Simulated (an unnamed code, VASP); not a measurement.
# AlP in two plane-wave programs

One calculation is typed for both programs; each brings its own data sets. How far apart do they land? The cell is taken from a series of runs on this material, whose earlier steps may have relaxed, scaled, displaced or heated it; both programs get it as it stands.

Program: the unnamed code. Level of theory: plane waves, with VASP 6.6.1 beside it; LDA. Results are calculated unless marked as measured.

## Step 1: Set-up

Symmetry: F-43m, No. 216, cubic system. The conventional cell has a = 5.246 Å, b = 5.246 Å, c = 5.246 Å, α = 90.00°, β = 90.00°, γ = 90.00°. Nearest to Al lie 4 P at 2.27 Å. Nearest to P lie 4 Al at 2.27 Å. Farther neighbours are not listed.

Coordinates:

```
Al P
1.0
     0.00000    2.62319    2.62319
     2.62319    0.00000    2.62319
     2.62319    2.62319    0.00000
Al P
1 1
Direct
  0.00000 0.00000 0.00000
  0.75000 0.75000 0.75000
```

## Step 2: VASP: zone-centre phonons, LDA, pair 1

Second derivatives magnify differences that forces hide, and they need a tight electronic threshold.

Lines of VASP's logs that name or quote its potential files are left out.

The input, INCAR:

```
SYSTEM = AlP
PREC = Accurate
ENCUT = 500
EDIFF = 1E-08
NELM = 120
ISMEAR = 0
SIGMA = 0.01
LREAL = .FALSE.
ALGO = Normal
GGA = CA
NBANDS = 10
LORBIT = 11
LWAVE = .FALSE.
LCHARG = .FALSE.
ISIF = 2
IBRION = 8
LEPSILON = .TRUE.
LASPH = .TRUE.
GGA_COMPAT = .FALSE.
EFERMI = MIDGAP
KPAR = 2
```

The input, POSCAR:

```
AlP
1.0
    0.0000000000      2.6231854324      2.6231854324
    2.6231854324      0.0000000000      2.6231854324
    2.6231854324      2.6231854324      0.0000000000
Al P
1 1
Direct
    0.0000000000      0.0000000000      0.0000000000
    0.7500000000      0.7500000000      0.7500000000
```

The input, KPOINTS:

```
Automatic mesh
0
Gamma
12 12 12
0 0 0
```

PAW data sets: Al and P (LDA family, release 64).

Run with:

```
$ mpirun -np 2 vasp_std
```

Numbers of over 12 decimals in the logs are rounded to 6 here.

Log:

```text
[banner, memory and clock lines left out]
running    2 mpi-ranks, on    1 nodes
 distrk:  each k-point on    1 cores,    2 groups
 distr:  one band on    1 cores,    1 groups

 POSCAR found type information on POSCAR AlP
 POSCAR found :  2 types and       2 ions
 LDA part: xc-table for (Slater(with rela. corr.)+CA(PZ))
 , standard interpolation
 POSCAR, INCAR and KPOINTS ok, starting setup
 FFT: planning ... GRIDC
 FFT: planning ... GRID_SOFT
 FFT: planning ... GRID
 WAVECAR not read
 entering main loop
       N       E                     dE             d eps       ncg     rms          rms(c)
DAV:   1     0.107344210478E+02    0.10734E+02   -0.31917E+03  1440   0.599E+02
DAV:   2    -0.110072410912E+02   -0.21742E+02   -0.20759E+02  1930   0.933E+01
DAV:   3    -0.117669269896E+02   -0.75969E+00   -0.75845E+00  1818   0.178E+01
DAV:   4    -0.117718400730E+02   -0.49131E-02   -0.49126E-02  1784   0.169E+00
DAV:   5    -0.117718898689E+02   -0.49796E-04   -0.49796E-04  1742   0.157E-01    0.523E+00
DAV:   6    -0.113636319622E+02    0.40826E+00   -0.72036E-01  1598   0.348E+00    0.335E+00
DAV:   7    -0.112810635855E+02    0.82568E-01   -0.28358E-01  1800   0.229E+00    0.161E+00
DAV:   8    -0.112765695682E+02    0.44940E-02   -0.18989E-02  1540   0.722E-01    0.155E-01
DAV:   9    -0.112764050710E+02    0.16450E-03   -0.11254E-03  1580   0.186E-01    0.468E-02
DAV:  10    -0.112764083503E+02   -0.32793E-05   -0.39937E-05  1678   0.358E-02    0.193E-02
DAV:  11    -0.112764105053E+02   -0.21550E-05   -0.71453E-06  1662   0.149E-02    0.203E-02
DAV:  12    -0.112764100561E+02    0.44920E-06   -0.22795E-06  1548   0.660E-03    0.131E-03
DAV:  13    -0.112764100560E+02    0.37744E-10   -0.58084E-08  1658   0.158E-03
   1 F= -.11276410E+02 E0= -.11276410E+02  d E =0.000000E+00
 Linear response reoptimize wavefunctions to high precision
DAV:   1    -0.112764100546E+02    0.14074E-08   -0.30122E-09  1554   0.297E-04
DAV:   2    -0.112764100546E+02   -0.22737E-12   -0.41740E-11   796   0.476E-05
 Linear response G [H, r] |phi>, progress :
  Direction:   1
       N       E                     dE             d eps       ncg     rms
RMM:   1    -0.443752937541E+02   -0.44375E+02   -0.41515E+01  3700   0.433E+01
RMM:   2    -0.321762206927E+02    0.12199E+02   -0.41961E+00  2397   0.120E+01
RMM:   3    -0.321333066899E+02    0.42914E-01   -0.11653E-01  2414   0.191E+00
RMM:   4    -0.321308375312E+02    0.24692E-02   -0.32729E-03  2520   0.285E-01
RMM:   5    -0.321307167846E+02    0.12075E-03   -0.38930E-04  2510   0.470E-02
RMM:   6    -0.321306878731E+02    0.28912E-04   -0.43307E-05  2586   0.884E-03
RMM:   7    -0.321306845171E+02    0.33559E-05   -0.80179E-06  2563   0.161E-03
RMM:   8    -0.321306838411E+02    0.67600E-06    0.11286E-05  2555   0.334E-04
RMM:   9    -0.321306838571E+02   -0.15932E-07    0.59220E-06  1950   0.783E-05
RMM:  10    -0.321306838536E+02    0.34529E-08    0.15172E-07  1479   0.363E-05
RMM:  11    -0.321306838529E+02    0.73396E-09    0.25147E-08  1181   0.317E-05
 Linear response G [H, r] |phi>, progress :
  Direction:   2
       N       E                     dE             d eps       ncg     rms
RMM:   1    -0.428763811455E+02   -0.42876E+02   -0.60326E+01  3667   0.415E+01
RMM:   2    -0.331096429203E+02    0.97667E+01   -0.31190E+00  2391   0.110E+01
RMM:   3    -0.330979868953E+02    0.11656E-01   -0.87580E-02  2418   0.169E+00
RMM:   4    -0.330961298339E+02    0.18571E-02   -0.29256E-03  2509   0.260E-01
RMM:   5    -0.330960125251E+02    0.11731E-03   -0.36940E-04  2519   0.435E-02
RMM:   6    -0.330959845129E+02    0.28012E-04   -0.41260E-05  2587   0.816E-03
RMM:   7    -0.330959813408E+02    0.31721E-05   -0.80430E-06  2575   0.151E-03
RMM:   8    -0.330959807343E+02    0.60647E-06   -0.46750E-06  2548   0.311E-04
RMM:   9    -0.330959805960E+02    0.13827E-06    0.18778E-06  1924   0.740E-05
RMM:  10    -0.330959805948E+02    0.11996E-08   -0.63396E-08  1490   0.358E-05
 Linear response G [H, r] |phi>, progress :
  Direction:   3
       N       E                     dE             d eps       ncg     rms
RMM:   1    -0.241017939400E+02   -0.24102E+02    0.13874E+02  3514   0.414E+01
RMM:   2    -0.204624082880E+02    0.36394E+01   -0.37584E+00  2354   0.109E+01
RMM:   3    -0.204095400183E+02    0.52868E-01   -0.11099E-01  2377   0.188E+00
RMM:   4    -0.204082682814E+02    0.12717E-02   -0.18458E-03  2475   0.293E-01
RMM:   5    -0.204082838926E+02   -0.15611E-04   -0.57482E-05  2469   0.501E-02
RMM:   6    -0.204082854944E+02   -0.16018E-05   -0.12054E-06  2556   0.984E-03
RMM:   7    -0.204082856645E+02   -0.17005E-06    0.66340E-07  2529   0.182E-03
RMM:   8    -0.204082856831E+02   -0.18679E-07    0.28280E-06  2460   0.389E-04
RMM:   9    -0.204082857050E+02   -0.21903E-07    0.30190E-06  2052   0.895E-05
RMM:  10    -0.204082857106E+02   -0.55718E-08   -0.19951E-07  1671   0.384E-05
RMM:  11    -0.204082857104E+02    0.17801E-09   -0.29923E-07  1234   0.313E-05
RMM:  12    -0.204082857104E+02   -0.28209E-11   -0.24424E-07   901   0.313E-05
RMM:  13    -0.204082857104E+02   -0.68709E-11   -0.26435E-07   696   0.313E-05
RMM:  14    -0.204082857104E+02   -0.13287E-11   -0.21415E-07   601   0.313E-05
 Linear response to external field (no local field effect), progress :
  Direction:   1
[...]
RMM:   5    -0.778404407328E+00   -0.11783E-01   -0.79692E-04  9171   0.175E-01    0.516E-02
RMM:   6    -0.778497836128E+00   -0.93429E-04   -0.14878E-05  9543   0.260E-02    0.334E-02
RMM:   7    -0.778874886115E+00   -0.37705E-03   -0.41234E-06  9503   0.103E-02    0.164E-03
RMM:   8    -0.778908122931E+00   -0.33237E-04   -0.18473E-07  9752   0.236E-03    0.532E-04
RMM:   9    -0.778912774503E+00   -0.46516E-05    0.11693E-08  9781   0.620E-04    0.323E-04
RMM:  10    -0.778913317196E+00   -0.54269E-06    0.20235E-08  8976   0.120E-04    0.105E-04
RMM:  11    -0.778913412065E+00   -0.94869E-07    0.43106E-10  6333   0.427E-05    0.130E-05
RMM:  12    -0.778913475239E+00   -0.63175E-07    0.83532E-11  3328   0.333E-05    0.126E-06
 change of polarisation eV/A/(eV/A) component  1 :     1.461     0.403     0.243
 dielectric tensor                  component  1 :     8.324     2.020     1.219
 Linear response to external field, progress :
  Direction:   2
       N       E                     dE             d eps       ncg     rms          rms(c)
RMM:   1    -0.784719602715E+00   -0.78472E+00   -0.31736E+00 12866   0.318E+00
RMM:   2    -0.812407922413E+00   -0.27688E-01   -0.11356E-02  9147   0.617E-01    0.140E+00
RMM:   3    -0.755175663265E+00    0.57232E-01   -0.39613E-02  9096   0.889E-01    0.700E-01
RMM:   4    -0.766622012596E+00   -0.11446E-01   -0.21976E-02  9200   0.688E-01    0.195E-01
RMM:   5    -0.778404446298E+00   -0.11782E-01   -0.79697E-04  9169   0.175E-01    0.516E-02
RMM:   6    -0.778497835417E+00   -0.93389E-04   -0.14971E-05  9546   0.260E-02    0.334E-02
RMM:   7    -0.778874854623E+00   -0.37702E-03   -0.41594E-06  9508   0.103E-02    0.164E-03
RMM:   8    -0.778908098397E+00   -0.33244E-04   -0.18842E-07  9740   0.236E-03    0.532E-04
RMM:   9    -0.778912746493E+00   -0.46481E-05    0.20753E-08  9770   0.620E-04    0.323E-04
RMM:  10    -0.778913291104E+00   -0.54461E-06    0.71535E-08  9023   0.120E-04    0.105E-04
RMM:  11    -0.778913385791E+00   -0.94688E-07    0.53086E-11  6268   0.425E-05    0.134E-05
RMM:  12    -0.778913449063E+00   -0.63271E-07    0.15295E-10  3359   0.333E-05    0.124E-06
 change of polarisation eV/A/(eV/A) component  2 :     0.309     1.461     0.287
 dielectric tensor                  component  2 :     1.549     8.324     1.438
 Linear response to external field, progress :
  Direction:   3
       N       E                     dE             d eps       ncg     rms          rms(c)
RMM:   1    -0.784720130102E+00   -0.78472E+00   -0.31736E+00 12867   0.318E+00
RMM:   2    -0.812407900323E+00   -0.27688E-01   -0.11359E-02  9147   0.617E-01    0.140E+00
RMM:   3    -0.755175640258E+00    0.57232E-01   -0.39613E-02  9096   0.889E-01    0.700E-01
RMM:   4    -0.766621985479E+00   -0.11446E-01   -0.21976E-02  9201   0.688E-01    0.195E-01
RMM:   5    -0.778404409835E+00   -0.11782E-01   -0.79699E-04  9172   0.175E-01    0.516E-02
RMM:   6    -0.778497827848E+00   -0.93418E-04   -0.14969E-05  9536   0.260E-02    0.334E-02
RMM:   7    -0.778874859143E+00   -0.37703E-03   -0.41575E-06  9517   0.103E-02    0.164E-03
RMM:   8    -0.778908099809E+00   -0.33241E-04   -0.19111E-07  9731   0.236E-03    0.532E-04
RMM:   9    -0.778912746861E+00   -0.46471E-05    0.51526E-09  9791   0.620E-04    0.323E-04
RMM:  10    -0.778913291253E+00   -0.54439E-06   -0.16689E-08  8970   0.120E-04    0.105E-04
RMM:  11    -0.778913386221E+00   -0.94968E-07    0.23638E-10  6292   0.426E-05    0.134E-05
RMM:  12    -0.778913449482E+00   -0.63261E-07    0.44158E-11  3350   0.333E-05    0.124E-06
 change of polarisation eV/A/(eV/A) component  3 :     0.262     0.384     1.461
 dielectric tensor                  component  3 :     1.311     1.927     8.324
 Linear response DOF=           2
 Linear response progress:
  Degree of freedom:   1/  2
       N       E                     dE             d eps       ncg     rms          rms(c)
RMM:   1    -0.733602758776E-02   -0.73360E-02   -0.16982E-03 13243   0.587E-01
RMM:   2    -0.618442111431E-02    0.11516E-02   -0.45547E-04  8723   0.131E-01    0.768E-02
RMM:   3    -0.612522421715E-02    0.59197E-04   -0.51218E-05  9198   0.335E-02    0.443E-02
RMM:   4    -0.615614392925E-02   -0.30920E-04   -0.46724E-05  8865   0.311E-02    0.781E-03
RMM:   5    -0.615043281351E-02    0.57111E-05    0.23981E-07  9351   0.696E-03    0.114E-03
RMM:   6    -0.614945549085E-02    0.97732E-06   -0.59862E-07  9420   0.117E-03    0.391E-04
RMM:   7    -0.614779566661E-02    0.16598E-05   -0.27726E-07  9476   0.407E-04    0.838E-05
RMM:   8    -0.614778420981E-02    0.11457E-07    0.12425E-08  9606   0.711E-05    0.261E-05
RMM:   9    -0.614775273604E-02    0.31474E-07   -0.89537E-09  9872   0.171E-05    0.269E-06
RMM:  10    -0.614774958983E-02    0.31462E-08    0.29640E-09  9329   0.282E-06    0.110E-06
 first order change of Fermi-energy   0.95996E+00
 force on displaced ion       1 direction 1 : -13.251   0.000   0.000
 Born effective charge ion    1 direction 1 :   2.149   0.000   0.000
 Linear response progress:
  Degree of freedom:   2/  2
       N       E                     dE             d eps       ncg     rms          rms(c)
RMM:   1    -0.506310465370E-01   -0.50631E-01    0.33987E-02 12866   0.148E+00
RMM:   2    -0.493659254620E-01    0.12651E-02   -0.12062E-03  8666   0.213E-01    0.125E-01
RMM:   3    -0.496457792055E-01   -0.27985E-03   -0.20875E-04  8875   0.645E-02    0.657E-02
RMM:   4    -0.501661578705E-01   -0.52038E-03   -0.12444E-04  8975   0.491E-02    0.162E-02
RMM:   5    -0.501735111337E-01   -0.73533E-05   -0.94163E-06  9300   0.148E-02    0.671E-03
RMM:   6    -0.501739932007E-01   -0.48207E-06   -0.17354E-07  9541   0.187E-03    0.629E-03
RMM:   7    -0.501800549433E-01   -0.60617E-05   -0.25233E-07  9334   0.130E-03    0.130E-03
RMM:   8    -0.501794425016E-01    0.61244E-06   -0.99071E-08  9622   0.247E-04    0.333E-04
RMM:   9    -0.501789827766E-01    0.45972E-06   -0.60143E-09  9438   0.124E-04    0.790E-05
RMM:  10    -0.501789373249E-01    0.45452E-07    0.88020E-09 10026   0.313E-05    0.152E-05
RMM:  11    -0.501789249543E-01    0.12371E-07   -0.65252E-08  9566   0.126E-05    0.786E-06
RMM:  12    -0.501789206935E-01    0.42608E-08   -0.66866E-08  9528   0.339E-06    0.260E-06
 first order change of Fermi-energy  -0.95971E+00
 force on displaced ion       2 direction 1 : -13.256   0.000   0.000
 Born effective charge ion    2 direction 1 :  -2.152   0.000   0.000
 Born effective charges drift removed
 Linear response finished
```

From OUTCAR (step 2):

```text
ion  position               nearest neighbor table
   1  0.000  0.000  0.000-   2 2.27   2 2.27   2 2.27   2 2.27
   2  0.750  0.750  0.750-   1 2.27   1 2.27   1 2.27   1 2.27

  LATTYP: Found a face centered cubic cell.
 ALAT       =     5.2463708648

 Subroutine GETGRP returns: Found 24 space group operations
 (whereof 24 operations were pure point group operations)

The static configuration has the point symmetry T_d .

 Found     72 irreducible k-points:

   k-points           NKPTS =     72   k-points in BZ     NKDIM =     72   number of bands    NBANDS=     10

   dimension x,y,z NGX =    28 NGY =   28 NGZ =   28
   dimension x,y,z NGXF=    56 NGYF=   56 NGZF=   56

   ENCUT  =  500.0 eV  36.75 Ry    6.06 a.u.   6.76  6.76  6.76*2*pi/ulx,y,z

   NELECT =       8.0000    total number of electrons

 k-points in reciprocal lattice and weights: Automatic mesh
   0.00000000  0.00000000  0.00000000       0.001
   0.08333333  0.00000000  0.00000000       0.005
   0.16666667  0.00000000  0.00000000       0.005
   0.25000000  0.00000000  0.00000000       0.005
   0.33333333  0.00000000  0.00000000       0.005
   0.41666667  0.00000000  0.00000000       0.005
   0.50000000  0.00000000  0.00000000       0.002
   0.08333333  0.08333333  0.00000000       0.003
   0.16666667  0.08333333  0.00000000       0.014
[...]
-0.33333333  0.50000000  0.16666667       0.007
  -0.25000000  0.50000000  0.25000000       0.003

 average (electrostatic) potential at core
       1 -71.8961       2 -82.5245

  Total        2.6702377      2.6702377      2.6702377      0.0000000      0.0000000      0.0000000
  in kB      118.5068702    118.5068702    118.5068702      0.0000000      0.0000000      0.0000000
  external PRESSURE =     118.5068702 kB  Pullay stress =       0.0000000 kB

  energy-cutoff  :      500.00
  volume of cell :       36.10
      direct lattice vectors                 reciprocal lattice vectors
     0.000000000  2.623185432  2.623185432    -0.190607951  0.190607951  0.190607951
     2.623185432  0.000000000  2.623185432     0.190607951 -0.190607951  0.190607951
     2.623185432  2.623185432  0.000000000     0.190607951  0.190607951 -0.190607951

 POSITION                                       TOTAL-FORCE (eV/Angst)
 -----------------------------------------------------------------------------------
      0.00000      0.00000      0.00000        -0.000000     -0.000000     -0.000000
      3.93478      3.93478      3.93478         0.000000      0.000000      0.000000
 -----------------------------------------------------------------------------------
    total drift:                               -0.000000     -0.000000     -0.000000

 MACROSCOPIC STATIC DIELECTRIC TENSOR (including local field effects in DFT)
 ------------------------------------------------------
           8.324408     0.000000    -0.000000
          -0.000000     8.324408    -0.000000
          -0.000000     0.000000     8.324408
 ------------------------------------------------------

 PIEZOELECTRIC TENSOR (including local field effects)  for field in x, y, z        (C/m^2)
          XX          YY          ZZ          XY          YZ          ZX
  --------------------------------------------------------------------------------
  x     0.00000    -0.00000    -0.00000     0.00000     0.67107     0.00000
  y     0.00000     0.00000     0.00000     0.00000     0.00000     0.67107
  z    -0.00000    -0.00000     0.00000     0.67107     0.00000     0.00000

 BORN EFFECTIVE CHARGES (including local field effects) (in |e|, cummulative output)
 ---------------------------------------------------------------------------------
 ion    1
    1     2.15118    -0.00000    -0.00000
    2     0.00000     2.15118     0.00000
    3     0.00000     0.00000     2.15118
 ion    2
    1    -2.15118     0.00000     0.00000
    2     0.00000    -2.15118     0.00000
    3     0.00000     0.00000    -2.15118

 Eigenvectors and eigenvalues of the dynamical matrix
 ----------------------------------------------------

   1 f  =   14.987563 THz    94.169635 2PiTHz  499.931287 cm-1    61.983552 meV
             X         Y         Z           dx          dy          dz
      0.000000  0.000000  0.000000     0.000000    0.731007    0.000000
      3.934778  3.934778  3.934778     0.000000   -0.682370    0.000000

   2 f  =   14.987563 THz    94.169635 2PiTHz  499.931287 cm-1    61.983552 meV
             X         Y         Z           dx          dy          dz
      0.000000  0.000000  0.000000     0.731007    0.000000    0.000000
      3.934778  3.934778  3.934778    -0.682370    0.000000    0.000000

   3 f  =   14.987563 THz    94.169635 2PiTHz  499.931287 cm-1    61.983552 meV
             X         Y         Z           dx          dy          dz
      0.000000  0.000000  0.000000     0.000000    0.000000    0.731007
      3.934778  3.934778  3.934778     0.000000    0.000000   -0.682370

   4 f/i=    0.001166 THz     0.007328 2PiTHz    0.038903 cm-1     0.004823 meV
             X         Y         Z           dx          dy          dz
      0.000000  0.000000  0.000000    -0.682370    0.000000    0.000000
      3.934778  3.934778  3.934778    -0.731007    0.000000    0.000000

   5 f/i=    0.001166 THz     0.007328 2PiTHz    0.038903 cm-1     0.004823 meV
             X         Y         Z           dx          dy          dz
      0.000000  0.000000  0.000000     0.000000   -0.682370    0.000000
      3.934778  3.934778  3.934778     0.000000   -0.731007    0.000000

   6 f/i=    0.001166 THz     0.007328 2PiTHz    0.038903 cm-1     0.004823 meV
             X         Y         Z           dx          dy          dz
      0.000000  0.000000  0.000000     0.000000    0.000000   -0.682370
      3.934778  3.934778  3.934778     0.000000    0.000000   -0.731007

 MACROSCOPIC STATIC DIELECTRIC TENSOR IONIC CONTRIBUTION
 ------------------------------------------------------
           1.750132    -0.000000    -0.000000
          -0.000000     1.750132    -0.000000
          -0.000000    -0.000000     1.750132
 ------------------------------------------------------

 ELASTIC MODULI CONTR FROM IONIC RELAXATION (kBar)
 Direction    XX          YY          ZZ          XY          YZ          ZX
 --------------------------------------------------------------------------------
 XX          -0.0000     -0.0000     -0.0000      0.0000      0.0000     -0.0000
 YY          -0.0000     -0.0000      0.0000      0.0000      0.0000      0.0000
 ZZ          -0.0000      0.0000     -0.0000      0.0000      0.0000     -0.0000
 XY           0.0000      0.0000      0.0000   -605.6163      0.0000      0.0000
 YZ           0.0000      0.0000      0.0000      0.0000   -605.6163      0.0000
 ZX          -0.0000      0.0000     -0.0000      0.0000      0.0000   -605.6163
 --------------------------------------------------------------------------------

 PIEZOELECTRIC TENSOR IONIC CONTR  for field in x, y, z        (C/m^2)
          XX          YY          ZZ          XY          YZ          ZX
  --------------------------------------------------------------------------------
  x     0.00000     0.00000     0.00000     0.00000    -0.96874     0.00000
  y    -0.00000     0.00000    -0.00000     0.00000     0.00000    -0.96874
  z     0.00000     0.00000     0.00000    -0.96874     0.00000     0.00000
```

(Part 1 of 2 ends here.)

[Lines on the potential files, build, host, timing and source positions are cut from VASP's logs without a mark.]

[Logs are printed without paths, hosts, clocks, repeated set-up lines and the standing remarks that a program may print on its own settings, such as how far it seeks lower states.]

[Hosts, paths, dates, database ids (printed as entryN), source tags and the programs' standing remarks are cut or masked in the printed files.]

[VASP runs that did not converge can be left out without a line of their own.]
